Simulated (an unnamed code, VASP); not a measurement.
# Cross-check of BaTiO3 between VASP and the unnamed code, part 2 of 2

Wanted: the spread between two codes on one cell, functional and k mesh.

VASP 6.6.1 and the unnamed code.

So far. Step 2 (unnamed code: single point, PBE): The run ends at a pressure of 2.43 GPa, with forces up to 0.31 eV/Å.

The database entry behind the starting cell differs from later determinations by our own check (c/a about 0.6 % short), so it need not match the best structure at ambient conditions.

## (6) the unnamed code: dielectric response, PBE

Level of this step: the unnamed code beside VASP: Kohn-Sham DFT, plane waves, PBE (unnamed code).

The response to a field tests empty states and converges slowly with the mesh.

input.yaml reads:

```yaml
crystal:
  lattice:
    - [3.9998, 0.0, 0.0]
    - [0.0, 3.9998, 0.0]
    - [0.0, 0.0, 4.018]
  atoms:
    - { symbol: Ba, position: [0.0, 0.0, 0.0] }
    - { symbol: Ti, position: [0.5, 0.5, 0.49] }
    - { symbol: O, position: [0.0, 0.5, 0.517] }
    - { symbol: O, position: [0.5, 0.0, 0.517] }
    - { symbol: O, position: [0.5, 0.5, 0.019] }
hamiltonian:
  xc: pbe
  pseudopotentials: { kind: paw }
kpoints:
  mp_grid: { grid: [8, 8, 8] }
scf:
  occupations: { method: fixed }
dielectric:
  method: response
```

Command:

```console
> dft run input.yaml --threads 2 --pin off --max-ram 4608MiB --backend cpu --events-out ev --progress --plain --runs-dir out
```

Numbers of over 12 decimals in the logs are rounded to 6 here.

Output:

```text
[...]
Crystal: 5 atoms, lattice volume = 64.282 Å³
Basis set: ecut = 420 eV, 1237 PW (Γ), exchange–correlation on 54×54×54 points (8 copies of the dense FFT grid, shifted against one another)
Bands: 25, of which v1, the nominal top of the filled ones, is band 20 counted from 1 (19 counted from 0)
Symmetry: 8 space group operations
k-points: 170 of 512 (irreducible under 2 space group operations, time reversal used)
[...]
site 2:
[...]
site 3:
[...]
-0.00000   -0.00000   -2.03901
    site 4:
        -2.06754   -0.00000   -0.00000
        -0.00000   -2.06754    0.00000
        -0.00000   -0.00000   -5.22181
  Z* charge neutrality: 4.780e-3 e pre-enforcement
  solved inside a basis spanned on kpoints, on 8×8×8 k-points, its susceptibility summed on 12×12×12: ε∞ is read to err by 2.0e-2, Z* by 2.9e-2 e (field_mesh: kpoints solves on kpoints); Z* is corrected for what the basis lacks
[key lines of the parts left out:]
SCF converged after 9 iterations
Free energy (F): -10159.577733 eV
Fermi energy:    10.302123 eV
```

Elapsed: 3.4 min, on 2 threads of Arm Neoverse N1, shared host; peak memory 1.4 GiB.

## (7) VASP: dielectric response, PBE

The same cell, functional and mesh now go to VASP, with its own data sets and cutoff.

INCAR reads:

```
SYSTEM = BaTiO3
PREC = Accurate
ENCUT = 520
EDIFF = 1E-08
NELM = 100
ISMEAR = 0
SIGMA = 0.01
LREAL = .FALSE.
ALGO = Normal
GGA = PE
NBANDS = 26
LASPH = .TRUE.
LWAVE = .FALSE.
LCHARG = .FALSE.
KPAR = 4
LEPSILON = .TRUE.
```

POSCAR reads:

```
BaTiO3
1.0
    3.9998000000      0.0000000000      0.0000000000
    0.0000000000      3.9998000000      0.0000000000
    0.0000000000      0.0000000000      4.0180000000
Ba Ti O
1 1 3
Direct
    0.0000000000      0.0000000000      0.0000000000
    0.5000000000      0.5000000000      0.4900000000
    0.0000000000      0.5000000000      0.5170000000
    0.5000000000      0.0000000000      0.5170000000
    0.5000000000      0.5000000000      0.0190000000
```

KPOINTS reads:

```
Automatic mesh
0
Gamma
8 8 8
0 0 0
```

Potentials, in the order of the species: Ba_sv_GW, Ti_sv and O (PBE family, release 64).

Command:

```console
> mpirun -np 4 vasp_std
```

Output:

```text
[... set-up lines as in an earlier step ...]
 entering main loop
       N       E                     dE             d eps       ncg     rms          rms(c)
DAV:   1     0.566718903590E+03    0.56672E+03   -0.19300E+04  3908   0.175E+03
DAV:   2     0.596001650942E+02   -0.50712E+03   -0.49783E+03  4404   0.575E+02
DAV:   3    -0.471484533668E+02   -0.10675E+03   -0.10218E+03  6928   0.232E+02
DAV:   4    -0.524448864632E+02   -0.52964E+01   -0.52846E+01  6360   0.581E+01
[...]
DAV:  17    -0.415137620902E+02    0.14531E-06   -0.36190E-06  6072   0.197E-02    0.323E-03
DAV:  18    -0.415137619894E+02    0.10074E-06   -0.68319E-07  6234   0.659E-03    0.796E-04
DAV:  19    -0.415137619929E+02   -0.34865E-08   -0.73068E-08  5356   0.205E-03
   1 F= -.41513762E+02 E0= -.41513762E+02  d E =-.256652E-15
 Linear response reoptimize wavefunctions to high precision
DAV:   1    -0.415137619942E+02   -0.12419E-08   -0.21600E-08  4850   0.145E-03
DAV:   2    -0.415137619943E+02   -0.13597E-09   -0.13881E-09  2620   0.504E-04
[...]
RMM:  34    -0.104793345456E+01    0.29408E-07   -0.49942E-06 16932   0.183E-03    0.218E-05
RMM:  35    -0.104793347338E+01   -0.18824E-07   -0.44716E-06 16870   0.182E-03    0.186E-05
 change of polarisation eV/A/(eV/A) component  2 :    -0.123     1.977     0.000
 dielectric tensor                  component  2 :    -0.346     6.565     0.001
 Linear response to external field, progress :
  Direction:   3
       N       E                     dE             d eps       ncg     rms          rms(c)
RMM:   1    -0.602360803767E+00   -0.60236E+00   -0.52273E-01  6107   0.150E+01
RMM:   2    -0.953822965674E+00   -0.35146E+00   -0.72500E-01  8872   0.334E+00    0.178E+00
RMM:   3    -0.933738323880E+00    0.20085E-01   -0.30737E-01  8618   0.301E+00    0.123E+00
RMM:   4    -0.928799945098E+00    0.49384E-02   -0.62270E-02  8751   0.158E+00    0.590E-01
[...]
RMM:  30    -0.971501698663E+00    0.50682E-06   -0.14108E-05  7414   0.200E-03    0.485E-05
RMM:  31    -0.971501992880E+00   -0.29422E-06   -0.15306E-05  7401   0.197E-03    0.510E-05
RMM:  32    -0.971502160279E+00   -0.16740E-06   -0.19597E-05  7364   0.195E-03    0.512E-05
 change of polarisation eV/A/(eV/A) component  3 :    -0.263    -0.194     1.826
 dielectric tensor                  component  3 :    -0.739    -0.545     6.140
 Born effective charges drift removed
```

Hardware: 4 MPI ranks of AMD EPYC 9R45 (Zen 5), shared host.

From OUTCAR (step 7):

```text
  Total        0.9614839      0.9614839      1.3344717      0.0000000      0.0000000      0.0000000
  in kB       23.9643754     23.9643754     33.2608585      0.0000000      0.0000000      0.0000000
  external PRESSURE =      27.0632031 kB  Pullay stress =       0.0000000 kB

 POSITION                                       TOTAL-FORCE (eV/Angst)
 -----------------------------------------------------------------------------------
      0.00000      0.00000      0.00000         0.000000      0.000000      0.042419
      1.99990      1.99990      1.96882         0.000000     -0.000000     -0.107423
      0.00000      1.99990      2.07731        -0.000000      0.000000     -0.099251
      1.99990      0.00000      2.07731         0.000000      0.000000     -0.099251
      1.99990      1.99990      0.07634         0.000000     -0.000000      0.263505
 -----------------------------------------------------------------------------------
    total drift:                                0.000000      0.000000      0.000115

 MACROSCOPIC STATIC DIELECTRIC TENSOR (including local field effects in DFT)
 ------------------------------------------------------
           6.564944     0.000000     0.000000
           0.000000     6.564944     0.000000
           0.000000     0.000000     6.139848
 ------------------------------------------------------

[... 1 part as in an earlier step ...]

[... 1 further part left out ...]
```

Energies printed during the response cycles are not total energies of the cell. The dielectric response converges more slowly with the mesh than energies do, so tensor and charges may still move on a finer one.

## (8) Differences

What differs besides the data sets and the points named for the pairs above, as far as they apply: VASP's response is taken on the typed mesh, the unnamed code refines its own for the field response alone. Total energies have different zeros and are not compared.

The two programs side by side:

| quantity | unnamed code | VASP | difference |
| --- | --- | --- | --- |
| ε∞ xx | 6.54 | 6.56 | -0.40 % |
| ε∞ yy | 6.54 | 6.56 | -0.40 % |
| ε∞ zz | 6.12 | 6.14 | -0.37 % |
| Born charge of Ba1 (mean of the diagonal) (e) | 2.78 | 2.77 | 0.00 |
| Born charge of Ti2 (mean of the diagonal) (e) | 6.95 | 6.97 | -0.03 |
| Born charge of O3 (mean of the diagonal) (e) | -3.30 | -3.31 | +0.01 |

## (9) Results

```json
{"r.m.s. force difference (single point, PBE)": "16 meV/Å", "difference in ε∞ xx (dielectric response, PBE)": "-0.40 %"}
```

What this shows: The r.m.s. force difference is 16 meV/Å (single point, PBE), beyond the 12 meV/Å picked in this series as the mark of a large difference. For single point, PBE: no further run halves the r.m.s. force difference; only the unnamed code's side was varied, and the unnamed code's runs with other potentials lie closer to each other than to VASP, which for this quantity points to VASP's side; this was not tested here. 1 further run on this material is not shown. Differences of this kind measure data sets and numerical settings, not the functional's error against experiment.

[Lines on the potential files, build, host, timing and source positions are cut from VASP's logs without a mark.]

[Logs are printed without paths, hosts, clocks, repeated set-up lines and the standing remarks that a program may print on its own settings, such as how far it seeks lower states.]

[Hosts, paths, dates, database ids (printed as entryN), source tags and the programs' standing remarks are cut or masked in the printed files.]
